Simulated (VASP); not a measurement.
# Lattice of LuH2 across functionals and dispersion corrections, part 3 of 3

Which functional gives the lattice of LuH2 as experiment finds it, and is a dearer one worth its cost? Left out of this account: 1 further run (vcrelax: it diverged and was aborted). LASPH is on for some levels and off for others; the table marks which. The start is a cell from a database of measured crystal structures.

VASP 6.6.1, plane waves and PAW; the level of theory is named at each step.

Still holding for the runs below: The data set Lu_3 holds the 4f electrons frozen in the core, so no f bands or f moments appear. This run has no spin polarisation. Its electron count is odd, so without a moment it is a metal by construction. The k-mesh is coarse for a metal.

So far. Step 4 (Relaxation with r2SCAN): It ends at 10.35 Å³/atom, -2.6 % from the start, with -0.05 GPa left. The conventional cell has a = 4.989 Å. Step 5 (Relaxation with r2SCAN + rVV10): It ends at 10.28 Å³/atom, -3.2 % from the start, with -0.05 GPa left. The conventional cell has a = 4.978 Å. Against plain r2SCAN, the dispersion term moves a by -0.2 %.

## 6. Relaxation with optB88-vdW

This step: optB88-vdW, 4f electrons in the core; plane waves and PAW (Lu_3, H) (VASP 6.6.1).

optB88-vdW pairs nonlocal correlation with a B88-type exchange refitted to the binding of molecular dimers.

Contents of INCAR:

```
SYSTEM = LuH2
PREC = Accurate
ENCUT = 520
EDIFF = 1E-06
NELM = 100
ISMEAR = -1
SIGMA = 0.05
LREAL = .FALSE.
ALGO = Normal
GGA = BO
AGGAC = 0
LUSE_VDW = .TRUE.
PARAM1 = 0.1833333333
PARAM2 = 0.22
LASPH = .TRUE.
NBANDS = 11
LORBIT = 11
LWAVE = .FALSE.
LCHARG = .FALSE.
KPAR = 4
IBRION = 2
NSW = 60
ISIF = 3
EDIFFG = -0.01
```

Contents of POSCAR:

```
LuH2
1.0
    0.0000000000      2.5165000000      2.5165000000
    2.5165000000      0.0000000000      2.5165000000
    2.5165000000      2.5165000000      0.0000000000
Lu H
1 2
Direct
    0.0000000000      0.0000000000      0.0000000000
    0.2500000000      0.2500000000      0.2500000000
    0.7500000000      0.7500000000      0.7500000000
```

Contents of KPOINTS:

```
Automatic mesh
0
Gamma
7 7 7
0 0 0
```

Potentials, in the order of the species: Lu_3 and H (PBE family, release 64).

The run is started by

```console
> mpirun -np 4 vasp_std
```

The log of the run:

```text
[banner, memory and clock lines left out]
running    4 mpi-ranks, on    1 nodes
[...]
[... a notice as in an earlier step ...]

 [... a notice as in an earlier step ...]

 LDA part: xc-table for (Slater+PW92), standard interpolation
 POSCAR, INCAR and KPOINTS ok, starting setup
[...]
entering main loop
       N       E                     dE             d eps       ncg     rms          rms(c)
DAV:   1     0.202083744677E+02    0.20208E+02   -0.52359E+03   690   0.106E+03
DAV:   2    -0.107123264885E+02   -0.30921E+02   -0.30072E+02   722   0.433E+02
DAV:   3    -0.115448423054E+02   -0.83252E+00   -0.83086E+00   705   0.521E+01
DAV:   4    -0.115510431391E+02   -0.62008E-02   -0.61986E-02   713   0.225E+00
[...]
DAV:  10    -0.108380534726E+02   -0.40517E-05   -0.33165E-04   728   0.233E-01    0.955E-02
DAV:  11    -0.108380508353E+02    0.26373E-05   -0.38012E-05   730   0.912E-02    0.150E-02
DAV:  12    -0.108380510181E+02   -0.18274E-06   -0.98047E-07   384   0.104E-02
[...]
DAV:   3    -0.108413665726E+02    0.26749E-02   -0.66505E-03   686   0.190E+00    0.221E-01
DAV:   4    -0.108413493978E+02    0.17175E-04   -0.20425E-04   665   0.165E-01    0.121E-01
DAV:   5    -0.108413473336E+02    0.20641E-05   -0.37854E-05   645   0.730E-02    0.143E-02
DAV:   6    -0.108413460872E+02    0.12464E-05   -0.16791E-06   468   0.112E-02    0.507E-03
DAV:   7    -0.108413460332E+02    0.54032E-07   -0.25900E-07   273   0.144E-02
   2 F= -.10841346E+02 E0= -.10840021E+02  d E =-.329502E-02
 trial-energy change:   -0.003295  1 .order   -0.003262   -0.005893   -0.000631
 step:   1.1152(harm=  1.1200)  dis= 0.00000  next Energy=   -10.841382 (dE=-0.333E-02)
[...]
N       E                     dE             d eps       ncg     rms          rms(c)
DAV:   1    -0.108414943603E+02   -0.14827E-03   -0.36094E-03   446   0.192E+00    0.897E-02
DAV:   2    -0.108414165567E+02    0.77804E-04   -0.14843E-04   707   0.229E-01    0.500E-02
DAV:   3    -0.108413813843E+02    0.35172E-04   -0.88120E-05   681   0.220E-01    0.255E-02
DAV:   4    -0.108413813999E+02   -0.15554E-07   -0.26485E-06   444   0.186E-02
   3 F= -.10841381E+02 E0= -.10840058E+02  d E =-.333038E-02
[...]
reached required accuracy - stopping structural energy minimisation
```

Wall time 62 s (4 MPI ranks of AMD EPYC 7R43, shared host); peak memory 1.2 GiB; 4 min of CPU time.

From OUTCAR (step 6):

```text
  Total       -0.0003641     -0.0003641     -0.0003641      0.0000000      0.0000000     -0.0000000
  in kB       -0.0186522     -0.0186522     -0.0186522      0.0000000      0.0000000     -0.0000000
  external PRESSURE =      -0.0186522 kB  Pullay stress =       0.0000000 kB

 POSITION                                       TOTAL-FORCE (eV/Angst)
 -----------------------------------------------------------------------------------
      0.00000     -0.00000      0.00000        -0.000000     -0.000000     -0.000000
      1.25036      1.25036      1.25036         0.000000      0.000000      0.000000
      3.75109      3.75109      3.75109         0.000000      0.000000     -0.000000
 -----------------------------------------------------------------------------------
    total drift:                                0.000000      0.000000      0.000000

  FREE ENERGIE OF THE ION-ELECTRON SYSTEM (eV)
  ---------------------------------------------------
  free  energy   TOTEN  =       -10.8413813999 eV

  energy  without entropy=      -10.8387347564  energy(sigma->0) =      -10.84005808

[... 2 parts as in an earlier step ...]

[... 2 further parts left out ...]
[key lines of the parts left out:]
E-fermi :   3.0952
```

It ends at 10.43 Å³/atom, -1.9 % from the start, with 0.00 GPa left. The conventional cell has a = 5.001 Å.

## 7. Relaxation with r2SCAN + D4

This step: r2SCAN with D4, 4f electrons in the core; plane waves and PAW (Lu_3, H) (VASP 6.6.1).

A dispersion term adds the long-range attraction that semilocal functionals lack. D4 lets the coefficients depend on atomic charges too.

Edit INCAR of step 6 so:

```diff
@@ -9,7 +9,8 @@
 ALGO = Normal
-GGA = BO
-AGGAC = 0
-LUSE_VDW = .TRUE.
-PARAM1 = 0.1833333333
-PARAM2 = 0.22
+METAGGA = R2SCAN
+IVDW = 13
+VDW_S6 = 1
+VDW_S8 = 0.6018749
+VDW_A1 = 0.51559235
+VDW_A2 = 5.77342911
 LASPH = .TRUE.
```

POSCAR is that of step 6.

KPOINTS is that of step 6.

The run is started by

```console
> mpirun -np 4 vasp_std
```

The log of the run:

```text
[... set-up lines as in an earlier step ...]
 entering main loop
       N       E                     dE             d eps       ncg     rms          rms(c)
[... 12 cycles as in an earlier step ...]
   1 F= -.47592546E+02 E0= -.47591173E+02  d E =-.475925E+02
[...]
N       E                     dE             d eps       ncg     rms          rms(c)
DAV:   1    -0.474014147170E+02   -0.44473E-01   -0.13752E+00   440   0.377E+01    0.196E+00
DAV:   2    -0.473758098232E+02    0.25605E-01   -0.63529E-02   693   0.474E+00    0.909E-01
DAV:   3    -0.473636923256E+02    0.12117E-01   -0.30673E-02   686   0.429E+00    0.495E-01
DAV:   4    -0.473637309537E+02   -0.38628E-04   -0.99423E-04   617   0.360E-01    0.395E-01
[...]
DAV:   9    -0.473635448487E+02   -0.32758E-05   -0.14446E-07   274   0.561E-03    0.172E-03
DAV:  10    -0.473635428788E+02    0.19700E-05   -0.74261E-08   265   0.104E-02    0.469E-04
DAV:  11    -0.473635425175E+02    0.36120E-06   -0.29707E-08   247   0.299E-03
   2 F= -.47609870E+02 E0= -.47608527E+02  d E =-.173233E-01
 trial-energy change:   -0.017323  1 .order   -0.016046   -0.029438   -0.002655
 step:   1.0758(harm=  1.0991)  dis= 0.00000  next Energy=   -47.609971 (dE=-0.174E-01)
[...]
N       E                     dE             d eps       ncg     rms          rms(c)
DAV:   1    -0.473630385449E+02    0.50433E-03   -0.77815E-03   446   0.281E+00    0.154E-01
DAV:   2    -0.473629512524E+02    0.87292E-04   -0.37425E-04   696   0.368E-01    0.724E-02
DAV:   3    -0.473629265182E+02    0.24734E-04   -0.18024E-04   675   0.330E-01    0.385E-02
DAV:   4    -0.473629257271E+02    0.79108E-06   -0.58736E-06   551   0.275E-02
   3 F= -.47610102E+02 E0= -.47608762E+02  d E =-.175556E-01
[...]
reached required accuracy - stopping structural energy minimisation
```

Elapsed: 44 s, on 4 MPI ranks; peak memory 0.57 GiB; 2.9 min of CPU time.

Parts of OUTCAR (step 7):

```text
  Edisp (eV):   -0.24718

  Total      -0.01450    -0.01450    -0.01450    -0.00000    -0.00000     0.00000
  in kB      -0.75950    -0.75950    -0.75950    -0.00000    -0.00000     0.00000
  external pressure =       -0.76 kB  Pullay stress =        0.00 kB

 POSITION                                       TOTAL-FORCE (eV/Angst)
 -----------------------------------------------------------------------------------
      0.00000      0.00000      0.00000         0.000000     -0.000000      0.000000
      1.24125      1.24125      1.24125        -0.000000     -0.000000     -0.000000
      3.72374      3.72374      3.72374         0.000000      0.000000      0.000000
 -----------------------------------------------------------------------------------
    total drift:                               -0.000000     -0.000000      0.000000

  FREE ENERGIE OF THE ION-ELECTRON SYSTEM (eV)
  ---------------------------------------------------
  free  energy   TOTEN  =       -47.6101020783 eV

  energy  without entropy=      -47.6074215995  energy(sigma->0) =      -47.60876184

[... 2 parts as in an earlier step ...]

[... 2 further parts left out ...]
[key lines of the parts left out:]
E-fermi :   3.2252
```

Dispersion corrections of this kind ignore metallic screening and tend to overbind metals.

It ends at 10.20 Å³/atom, -4.0 % from the start, with -0.08 GPa left. The conventional cell has a = 4.965 Å. Against plain r2SCAN, the dispersion term moves a by -0.5 %.

## 8. Starting orbitals for the hybrid

This step: LDA, 4f electrons in the core; plane waves and PAW (Lu_3, H) (VASP 6.6.1).

A hybrid converges badly from random orbitals, so a cheap semilocal run writes a WAVECAR on the same mesh first.

Contents of INCAR:

```
SYSTEM = LuH2
PREC = Accurate
ENCUT = 520
EDIFF = 1E-05
NELM = 100
ISMEAR = -1
SIGMA = 0.05
LREAL = .FALSE.
ALGO = Normal
GGA = CA
NBANDS = 11
LORBIT = 11
LWAVE = .TRUE.
LCHARG = .FALSE.
KPAR = 4
```

POSCAR is that of step 7.

Contents of KPOINTS:

```
Automatic mesh
0
Gamma
5 5 5
0 0 0
```

The run is started by

```console
> mpirun -np 4 vasp_std
```

The log of the run:

```text
[banner, memory and clock lines left out]
running    4 mpi-ranks, on    1 nodes
 distrk:  each k-point on    1 cores,    4 groups
 distr:  one band on    1 cores,    1 groups

 POSCAR found type information on POSCAR LuH
 POSCAR found :  2 types and       3 ions
 [... a notice as in an earlier step ...]

 LDA part: xc-table for (Slater(with rela. corr.)+CA(PZ))
 , standard interpolation
 POSCAR, INCAR and KPOINTS ok, starting setup
 FFT: planning ... GRIDC
 FFT: planning ... GRID_SOFT
 FFT: planning ... GRID
 WAVECAR not read
 entering main loop
       N       E                     dE             d eps       ncg     rms          rms(c)
DAV:   1     0.168863730748E+02    0.16886E+02   -0.51967E+03   336   0.107E+03
DAV:   2    -0.135784898225E+02   -0.30465E+02   -0.28926E+02   365   0.401E+02
DAV:   3    -0.144673865566E+02   -0.88890E+00   -0.88584E+00   366   0.704E+01
DAV:   4    -0.144727826045E+02   -0.53960E-02   -0.53952E-02   344   0.221E+00
DAV:   5    -0.144727960615E+02   -0.13457E-04   -0.13456E-04   316   0.101E-01    0.244E+01
DAV:   6    -0.140553939562E+02    0.41740E+00   -0.38806E-01   357   0.889E+00    0.153E+01
DAV:   7    -0.139675620056E+02    0.87832E-01   -0.53178E-01   351   0.105E+01    0.174E+00
DAV:   8    -0.139545030923E+02    0.13059E-01   -0.55470E-02   357   0.360E+00    0.133E-01
DAV:   9    -0.139543641683E+02    0.13892E-03   -0.18503E-03   357   0.523E-01    0.676E-02
DAV:  10    -0.139543610019E+02    0.31665E-05   -0.15338E-04   365   0.162E-01    0.810E-02
DAV:  11    -0.139543543927E+02    0.66092E-05   -0.13770E-05   188   0.694E-02
   1 F= -.13954354E+02 E0= -.13949729E+02  d E =-.924997E-02
 writing wavefunctions
```

Wall time 3.2 s (4 MPI ranks); peak memory 0.44 GiB; 9.5 s of CPU time.

OUTCAR, selected parts (step 8):

```text
   k-points           NKPTS =     10   k-points in BZ     NKDIM =     10   number of bands    NBANDS=     11

   NELECT =      11.0000    total number of electrons

 E-fermi :   2.8893

 k-point     1 :       0.0000    0.0000    0.0000
  band No.  band energies     occupation
      1     -23.4939      2.00000
      2     -23.4939      2.00000
      3     -23.4939      2.00000
      4      -6.3934      2.00000
      5       2.0908      2.00000
      6       4.2111      0.00000
      7       4.2111      0.00000
      8       4.2111      0.00000
      9       7.0360      0.00000
     10       7.0360      0.00000
    ...

  Total       -1.2089079     -1.2089079     -1.2089079      0.0000000     -0.0000000      0.0000000
  in kB      -60.7691280    -60.7691280    -60.7691280      0.0000000     -0.0000000      0.0000000
  external PRESSURE =     -60.7691280 kB  Pullay stress =       0.0000000 kB

 POSITION                                       TOTAL-FORCE (eV/Angst)
 -----------------------------------------------------------------------------------
      0.00000      0.00000      0.00000        -0.000000     -0.000000     -0.000000
      1.25825      1.25825      1.25825         0.000000      0.000000      0.000000
      3.77475      3.77475      3.77475        -0.000000     -0.000000     -0.000000
 -----------------------------------------------------------------------------------
    total drift:                               -0.000000     -0.000000      0.000000

  FREE ENERGIE OF THE ION-ELECTRON SYSTEM (eV)
  ---------------------------------------------------
  free  energy   TOTEN  =       -13.9543543927 eV

  energy  without entropy=      -13.9451044186  energy(sigma->0) =      -13.94972941

[... 5 parts as in an earlier step ...]

[... 11 further parts left out ...]
```

At this level the cell is under a tension of 6.1 GPa, so at these settings it is away from equilibrium.

Numbers from this step:

- SCF cycles: 11
- irreducible k-points: 10
- free energy (TOTEN): -13.95 eV
- energy at zero smearing: -13.95 eV
- Fermi energy: 2.889 eV
- pressure: -6.077 GPa

## 9. The cells as a table

This step: relaxed cells at several levels; plane waves and PAW (VASP 6.6.1).

This step runs nothing: it gathers the runs above.

Lengths are those of the conventional cell; cost is the wall time of each run, as given at its step, times its ranks, without the set-up around it; LASPH differs between rows, which moves results and costs too. Results by level, by row:

| level | volume (Å³/atom) | change from the start (%) | a (Å) | cost (core minutes) | LASPH |
| --- | --- | --- | --- | --- | --- |
| LDA | 9.93 | -6.5 | 4.921 | 0.493 | off |
| PBEsol | 10.17 | -4.3 | 4.96 | 0.613 | off |
| r2SCAN | 10.35 | -2.6 | 4.989 | 2.67 | on |
| r2SCAN + rVV10 | 10.28 | -3.2 | 4.978 | 6.4 | on |
| optB88-vdW | 10.43 | -1.9 | 5.001 | 4.13 | on |
| r2SCAN + D4 | 10.2 | -4 | 4.965 | 2.93 | on |

## 10. What came out

- volume, LDA: 9.928 Å³/atom
- volume, PBEsol: 10.17 Å³/atom
- volume, r2SCAN: 10.35 Å³/atom
- volume, r2SCAN + rVV10: 10.28 Å³/atom
- volume, optB88-vdW: 10.43 Å³/atom
- volume, r2SCAN + D4: 10.20 Å³/atom

**Reading.** For LuH2 the levels give volumes between 9.928 Å³/atom (LDA) and 10.43 Å³/atom (optB88-vdW), a spread of 5.0 %, while the cost of the finished runs spans a factor of 13. Within 1 % of experiment on every length: r2SCAN and optB88-vdW. The nearest, optB88-vdW, took 1.6 times the core time of r2SCAN and lowers the largest miss from 0.87 to 0.63 %. Thermal and zero-point expansion, often some tenths of a per cent in length, bear on this order: with the measured lengths lowered by an assumed 0.4 % the nearest is still optB88-vdW. The costs hold the number of ionic steps as well as the price of the functional. Adding rVV10 to r2SCAN changes the volume by -0.7 % (a by -0.2 %). Adding D4 to r2SCAN changes the volume by -1.5 % (a by -0.5 %). Pairwise corrections of the D and TS kind ignore the screening in a metal, so they may overbind here. Within 0.02 Å all end in space group Fm-3m; the runs can't lower the symmetry of the start. The k-sampling is coarse for a metal, so the Fermi level, pressures and the shape of the cell carry errors. LASPH is on for some levels and off for others, so differences between them are not the functional's alone. Each is a single relaxation on the plane waves of the start cell, so larger changes of volume carry a basis-set error that was not tested here.

Comparison with the measured values:

| quantity | measured | LDA | PBEsol | r2SCAN | r2SCAN + rVV10 | optB88-vdW | r2SCAN + D4 |
| --- | --- | --- | --- | --- | --- | --- | --- |
| lattice constant a (Å) | 5.033 | 4.921 (-2.2 %) | 4.960 (-1.4 %) | 4.989 (-0.9 %) | 4.978 (-1.1 %) | 5.001 (-0.6 %) | 4.965 (-1.4 %) |

Measured values from arxiv:2304.04310 (2023).

**Verdict.** For the lattice constant a, of the levels listed nearest comes optB88-vdW (-0.6 %, good agreement) and farthest LDA (-2.2 %, a clear miss). The grades are ours: good and fair within 0.7 and 1.5 % for the lattice constant a. For lattice constants the calculation has a static lattice, without zero-point motion or thermal expansion.

[Lines on the potential files, build, host, timing and source positions are cut from VASP's logs without a mark.]

[Logs are printed without paths, hosts, clocks, repeated set-up lines and the standing remarks that a program may print on its own settings, such as how far it seeks lower states.]

[Hosts, paths, dates, database ids (printed as entryN), source tags and the programs' standing remarks are cut or masked in the printed files.]

[A measured line is paired with the nearest computed mode of its activity, which favours agreement.]

[In band tables of VASP the shares of atoms and orbitals are scaled to a sum of 1 inside the atoms' spheres.]
